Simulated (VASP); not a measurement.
# NiBi (P6_3/mmc) in VASP: single point with PBEsol

Aim: the single point of NiBi with PBEsol.

All numbers are computed with VASP 6.6.1; they aren't measurements. Logs are shortened: lines on timing, memory, paths and dates and some standing lists are left out, and cuts for length are marked.

**1. The cell of the first run**

Symmetry: P6_3/mmc, No. 194, hexagonal system. The conventional cell has a = 4.118 Å, b = 4.118 Å, c = 5.244 Å, α = 90.00°, β = 90.00°, γ = 120.00°. Within 3.5 Å of Ni (site symmetry -3m) lie 2 Ni at 2.62 Å and 6 Bi at 2.71 Å. Bi (site symmetry -6m2) has 6 Ni at 2.71 Å and 6 Bi at 3.54 Å within 3.6 Å.

**2. Single point, PBEsol, collinear spin, ferromagnetic start**

INCAR reads:

```
SYSTEM = NiBi
PREC = Accurate
ENCUT = 520
EDIFF = 1E-6
ISMEAR = -1
SIGMA = 0.05
LREAL = .FALSE.
LASPH = .TRUE.
NELM = 150
ALGO = Normal
ISIF = 2
LWAVE = .FALSE.
LCHARG = .FALSE.
ISPIN = 2
MAGMOM = 1.5 1.5 0 0
LORBIT = 11
LMAXMIX = 4
GGA = PS
NBANDS = 37
```

KPOINTS reads:

```
Automatic mesh
0
G
  10 10 7
  0 0 0
```

POSCAR reads:

```
NiBi
1.0
    4.1179380196      0.0000000000      0.0000000000
   -2.0589690098      3.5662389362      0.0000000000
    0.0000000000      0.0000000000      5.2438096600
Ni Bi
2 2
Direct
    0.0000000000      0.0000000000      0.5000000000
    0.0000000000      0.0000000000      0.0000000000
    0.3333333333      0.6666666667      0.2500000000
    0.6666666667      0.3333333333      0.7500000000
```

Potentials or basis: VASP PAW PBE potentials, release 64 (Ni, Bi_d).

The run is started by

```bash
$ cat potpaw_PBE.64/Ni/POTCAR potpaw_PBE.64/Bi_d/POTCAR > POTCAR
$ mpirun -np 1 vasp_std > vasp.out
```

OUTCAR:

```text
SYSTEM = NiBi
   PREC = Accurate
   ENCUT = 520
   EDIFF = 1E-6
   ISMEAR = -1
   LREAL = .FALSE.
   LASPH = .TRUE.
   NELM = 150
   ISIF = 2
   ISPIN = 2
   LORBIT = 11
   GGA = PS

 ion  position               nearest neighbor table
   1  0.000  0.000  0.500-   2 2.62   2 2.62   4 2.71   3 2.71   4 2.71   3 2.71   4 2.71   3 2.71

   2  0.000  0.000  0.000-   1 2.62   1 2.62   4 2.71   3 2.71   4 2.71   3 2.71   4 2.71   3 2.71

   3  0.333  0.667  0.250-   1 2.71   2 2.71   1 2.71   2 2.71   1 2.71   2 2.71   4 3.54   4 3.54
                             4 3.54   4 3.54   4 3.54   4 3.54
   4  0.667  0.333  0.750-   1 2.71   2 2.71   1 2.71   2 2.71   1 2.71   2 2.71   3 3.54   3 3.54
                             3 3.54   3 3.54   3 3.54   3 3.54

  LATTYP: Found a hexagonal cell.
 ALAT       =     4.1179380196
 C/A-ratio  =     1.2734066504

  Lattice vectors:

 A1 = (   4.1179380196,   0.0000000000,   0.0000000000)
 A2 = (  -2.0589690098,   3.5662389362,   0.0000000000)
 A3 = (   0.0000000000,   0.0000000000,   5.2438096600)

Analysis of symmetry for initial positions (statically):
=====================================================================
 Subroutine PRICEL returns:
 Original cell was already a primitive cell.

 Routine SETGRP: Setting up the symmetry group for a
 hexagonal supercell.

 Subroutine GETGRP returns: Found 24 space group operations
 (whereof 12 operations were pure point group operations)
 out of a pool of 24 trial point group operations.

The static configuration has the point symmetry D_3d.
 The point group associated with its full space group is D_6h.

Analysis of symmetry for dynamics (positions and initial velocities):
=====================================================================
 Subroutine PRICEL returns:
 Original cell was already a primitive cell.

 Routine SETGRP: Setting up the symmetry group for a
 hexagonal supercell.

 Subroutine GETGRP returns: Found 24 space group operations
 (whereof 12 operations were pure point group operations)
 out of a pool of 24 trial point group operations.

The dynamic configuration has the point symmetry D_3d.
 The point group associated with its full space group is D_6h.

Analysis of structural, dynamic, and magnetic symmetry:
=====================================================================
 Subroutine PRICEL returns:
 Original cell was already a primitive cell.

 Routine SETGRP: Setting up the symmetry group for a
 hexagonal supercell.

 Subroutine GETGRP returns: Found 24 space group operations
 (whereof 12 operations were pure point group operations)
 out of a pool of 24 trial point group operations.

The overall configuration has the point symmetry D_3d.
 The point group associated with its full space group is D_6h.

 Subroutine INISYM returns: Found 24 space group operations
 (whereof 12 operations are pure point group operations),
 and found     1 'primitive' translations

----------------------------------------------------------------------------------------

                                     Primitive cell

  volume of cell :      77.0082

  direct lattice vectors                    reciprocal lattice vectors
     4.117938020  0.000000000  0.000000000     0.242839983  0.140203730  0.000000000
    -2.058969010  3.566238936  0.000000000     0.000000000  0.280407459  0.000000000
     0.000000000  0.000000000  5.243809660     0.000000000  0.000000000  0.190701048

  length of vectors
     4.117938020  4.117938020  5.243809660     0.280407459  0.280407459  0.190701048

  position of ions in fractional coordinates (direct lattice)
     0.000000000  0.000000000  0.500000000
     0.000000000  0.000000000  0.000000000
     0.333333333  0.666666667  0.250000000
     0.666666667  0.333333333  0.750000000

  ion indices of the primitive-cell ions
   primitive index   ion index
                 1           1
                 2           2
                 3           3
                 4           4

----------------------------------------------------------------------------------------

 KPOINTS: Automatic mesh

Automatic generation of k-mesh.
 Grid dimensions read from file:
 generate k-points for:   10   10    7

 Generating k-lattice:

  Cartesian coordinates                     Fractional coordinates (reciprocal lattice)
     0.024283998  0.014020373  0.000000000     0.100000000  0.000000000  0.000000000
     0.000000000  0.028040746  0.000000000     0.000000000  0.100000000  0.000000000
     0.000000000  0.000000000  0.027243007     0.000000000  0.000000000  0.142857143

  Length of vectors
     0.028040746  0.028040746  0.027243007

  Shift w.r.t. Gamma in fractional coordinates (k-lattice)
     0.000000000  0.000000000  0.000000000

 Subroutine IBZKPT returns following result:
 ===========================================

 Found     56 irreducible k-points:

 Following reciprocal coordinates:
            Coordinates               Weight
  0.000000  0.000000  0.000000      1.000000
  0.100000  0.000000  0.000000      6.000000
  0.200000  0.000000  0.000000      6.000000
  0.300000  0.000000  0.000000      6.000000
  0.400000 -0.000000  0.000000      6.000000
  0.500000  0.000000  0.000000      3.000000
[... 16 lines left out ...]
  0.300000  0.100000  0.142857     24.000000
  0.400000  0.100000  0.142857     24.000000
 [... further k-points ...]
   k-points           NKPTS =     56   k-points in BZ     NKDIM =     56   number of bands    NBANDS=     37
   number of dos      NEDOS =    301   number of ions     NIONS =      4
   total plane-waves  NPLWV =  40960
   dimension x,y,z NGX =    32 NGY =   32 NGZ =   40
   dimension x,y,z NGXF=    64 NGYF=   64 NGZF=   80
   ions per type =               2   2
   NGX,Y,Z   is equivalent  to a cutoff of  12.92, 12.92, 12.68 a.u.
   NGXF,Y,Z  is equivalent  to a cutoff of  25.84, 25.84, 25.36 a.u.
 SYSTEM =  NiBi
   PREC   = accura    normal or accurate (medium, high low for compatibility)
   ISTART =      0    job   : 0-new  1-cont  2-samecut
   ICHARG =      2    charge: 1-file 2-atom 10-const
   ISPIN  =      2    spin polarized calculation?
   LNONCOLLINEAR =      F non collinear calculations
   LSORBIT =      F    spin-orbit coupling
   LASPH  =      T    aspherical Exc in radial PAW
   ENCUT  =  520.0 eV  38.22 Ry    6.18 a.u.   7.66  7.66  9.75*2*pi/ulx,y,z
   NELM   =    150;   NELMIN=  2; NELMDL= -5     # of ELM steps
   EDIFF  = 0.1E-05   stopping-criterion for ELM
   LREAL  =      F    real-space projection
   EDIFFG = 0.1E-04   stopping-criterion for IOM
   NSW    =      0    number of steps for IOM
   IBRION =     -1    ionic relax: 0-MD 1-quasi-New 2-CG
   NFREE  =      0    steps in history (QN), initial steepest desc. (CG)
   ISIF   =      2    stress and relaxation
   ISYM   =      2    0-nonsym 1-usesym 2-fastsym
   POTIM  = 0.5000    time-step for ionic-motion
   TEBEG  =    0.0;   TEEND  =   0.0 temperature during run
   PSTRESS=    0.0 pullay stress
   NELECT =      50.0000    total number of electrons
   NUPDOWN=      -1.0000    fix difference up-down
   EMIN   =  10.00;   EMAX   =-10.00  energy-range for DOS
   EFERMI =   0.00;   METHOD = LEGACY
   ISMEAR =    -1;   SIGMA  =   0.05  broadening in eV -4-tet -1-fermi 0-gaus
   EFERMI_NEDOS =   21; number of points for ismear=-14 and -15
   IALGO  =     38    algorithm
   IMIX   =      4    mixing-type and parameters
     AMIX     =   0.40;   BMIX     =  1.00
     AMIX_MAG =   1.60;   BMIX_MAG =  1.00
  volume/ion in A,a.u.               =      19.25       129.92
  Fermi-wavevector in a.u.,A,eV,Ry     =   1.417596  2.678868 27.341970  2.009578
  Thomas-Fermi vector in A             =   2.538810
   LORBIT       =     11    0 simple, 1 ext, 2 COOP (PROOUT), +10 PAW based schemes
   GGA     = PS    functional components
   LHFCALC =     F    Hartree Fock is set to
   AEXX    =    0.0000 exact exchange contribution
   IVDW    =     0    specifies the selected vdW correction
   LEPSILON=     F    determine dielectric tensor
   LRPA    =     F    only Hartree local field effects (RPA)
 spin polarized calculation
  energy-cutoff  :      520.00
  volume of cell :       77.01
 maximum number of plane-waves:      2119
 NGX is ok and might be reduce to    32
   NGX = 15   NGY = 15   NGZ = 19

 number of electron      49.9999988 magnetization      -0.0015303

 number of electron      49.9999988 magnetization       0.0011354

 Free energy of the ion-electron system (eV)
  ---------------------------------------------------
  ext. energy  EPLUGINS =         0.00000000
  ---------------------------------------------------
  free energy    TOTEN  =       -21.11737798 eV

  energy without entropy =      -21.09271276  energy(sigma->0) =      -21.10504537

 E-fermi :   9.0524     XC(G=0): -11.6467

 val. band max:        9.0471953112   @ k =   0.0000   0.0000   0.1429
 cond. band min:       9.0805025290   @ k =   0.2000   0.1000   0.2857
 fundamental gap:      0.0333072178
 Fermi energy:         9.0523691145

 spin component 1

 k-point     1 :       0.0000    0.0000    0.0000
  band No.  band energies     occupation
      1     -13.6892      1.00000
      2     -13.6892      1.00000
      3     -13.6513      1.00000
      4     -13.6049      1.00000
      5     -13.6049      1.00000
      6     -13.6015      1.00000
[... 29 lines left out ...]
     36      17.9567      0.00000
     37      19.3468      0.00000

 k-point     2 :       0.1000    0.0000    0.0000
  band No.  band energies     occupation
      1     -13.6911      1.00000
      2     -13.6877      1.00000
      3     -13.6513      1.00000
      4     -13.6161      1.00000
      5     -13.6037      1.00000
      6     -13.5975      1.00000
[... 29 lines left out ...]
     36      18.8328      0.00000
     37      19.7562      0.00000
[... 838 lines left out ...]
     36      20.7999      0.00000
     37      21.4649      0.00000

 k-point    24 :       0.4000    0.1000    0.1429
  band No.  band energies     occupation
      1     -13.7090      1.00000
      2     -13.6765      1.00000
      3     -13.6620      1.00000
      4     -13.6165      1.00000
      5     -13.6048      1.00000
      6     -13.5859      1.00000
[... 29 lines left out ...]
     36      21.3249      0.00000
     37      21.8816      0.00000

 [... further k-points ...]

 spin component 2

 k-point     1 :       0.0000    0.0000    0.0000
  band No.  band energies     occupation
      1     -13.6891      1.00000
      2     -13.6891      1.00000
      3     -13.6512      1.00000
      4     -13.6049      1.00000
      5     -13.6049      1.00000
      6     -13.6015      1.00000
[... 29 lines left out ...]
     36      17.9569      0.00000
     37      19.3470      0.00000

 k-point     2 :       0.1000    0.0000    0.0000
  band No.  band energies     occupation
      1     -13.6911      1.00000
      2     -13.6877      1.00000
      3     -13.6512      1.00000
      4     -13.6161      1.00000
      5     -13.6037      1.00000
      6     -13.5975      1.00000
[... 29 lines left out ...]
     36      18.8330      0.00000
     37      19.7559      0.00000
[... 838 lines left out ...]
     36      20.8000      0.00000
     37      21.4650      0.00000

 k-point    24 :       0.4000    0.1000    0.1429
  band No.  band energies     occupation
      1     -13.7090      1.00000
      2     -13.6765      1.00000
      3     -13.6620      1.00000
      4     -13.6165      1.00000
      5     -13.6048      1.00000
      6     -13.5859      1.00000
[... 29 lines left out ...]
     36      21.3250      0.00000
     37      21.8818      0.00000

 [... further k-points ...]
[... 5 lines left out ...]
  --------------------------------------------------------------------------------------
  -------------------------------------------------------------------------------------
  Total       -0.8669121     -0.8669121     -1.2489640      0.0000000     -0.0000000      0.0000000
  in kB      -18.0363435    -18.0363435    -25.9850378      0.0000000     -0.0000000      0.0000000
  external PRESSURE =     -20.6859083 kB  Pullay stress =       0.0000000 kB

 VOLUME and BASIS-vectors are now :
 -----------------------------------------------------------------------------
  energy-cutoff  :      520.00
  volume of cell :       77.01
      direct lattice vectors                 reciprocal lattice vectors
     4.117938020  0.000000000  0.000000000     0.242839983  0.140203730  0.000000000
    -2.058969010  3.566238936  0.000000000     0.000000000  0.280407459  0.000000000
     0.000000000  0.000000000  5.243809660     0.000000000  0.000000000  0.190701048

 POSITION                                       TOTAL-FORCE (eV/Angst)
 -----------------------------------------------------------------------------------
      0.00000      0.00000      2.62190         0.000000      0.000000     -0.000000
      0.00000      0.00000      0.00000         0.000000      0.000000     -0.000000
     -0.00000      2.37749      1.31095         0.000000     -0.000000     -0.000000
      2.05897      1.18875      3.93286        -0.000000      0.000000      0.000000
 -----------------------------------------------------------------------------------
    total drift:                                0.000000     -0.000000      0.000000

  FREE ENERGIE OF THE ION-ELECTRON SYSTEM (eV)
  ---------------------------------------------------
  free  energy   TOTEN  =       -21.1173779774 eV

  energy  without entropy=      -21.0927127574  energy(sigma->0) =      -21.10504537

 total charge

# of ion       s       p       d       tot
------------------------------------------
    1        0.435   0.389   8.460   9.284
    2        0.435   0.389   8.460   9.284
    3        1.472   1.430   9.961  12.863
    4        1.472   1.430   9.961  12.863
--------------------------------------------------
tot          3.815   3.639  36.842  44.296

 magnetization (x)

# of ion       s       p       d       tot
------------------------------------------
    1       -0.000   0.000   0.000   0.000
    2       -0.000   0.000   0.000   0.000
    3        0.000   0.000  -0.000   0.000
    4        0.000   0.000  -0.000   0.000
--------------------------------------------------
tot          0.000   0.000   0.000   0.000
```

Wall time 5.7 min (1 thread of Intel Xeon Platinum 8375C at 2.90GHz (Ice Lake), shared host); peak memory 0.38 GiB.

What came out:

* Free energy: -21.1174 eV
* Pressure: -2.1 GPa
* Band gap on the k mesh: zero (filled and empty bands overlap)
* Net moment: 0.00 μB per cell
* Valence electrons inside the program's atomic spheres: Ni 9.28; Bi 12.86

Levels at points of the mesh, in eV from the Fermi level:
Spin up:
```
           k point  band 21  band 22  band 23  band 24  band 25  band 26  band 27  band 28  band 29  band 30
(0.00, 0.00, 0.00)    -1.00    -1.00     0.15     0.84     0.84     2.45     2.45     2.77     3.49     4.24
(0.50, 0.00, 0.00)    -1.70    -1.46    -1.25    -1.04    -0.98    -0.71     1.33     3.61     4.03     4.94
```
Spin down:
| k point | band 23 | band 24 | band 25 | band 26 | band 27 | band 28 |
| --- | --- | --- | --- | --- | --- | --- |
| (0.00, 0.00, 0.00) | 0.15 | 0.84 | 0.84 | 2.45 | 2.45 | 2.77 |
| (0.50, 0.00, 0.00) | -1.25 | -1.04 | -0.98 | -0.71 | 1.33 | 3.61 |

Caveat: the PAW data sets were made with another functional, which shifts forces and pressure a little; spin-orbit coupling is left out, which moves the levels of the heavy elements.
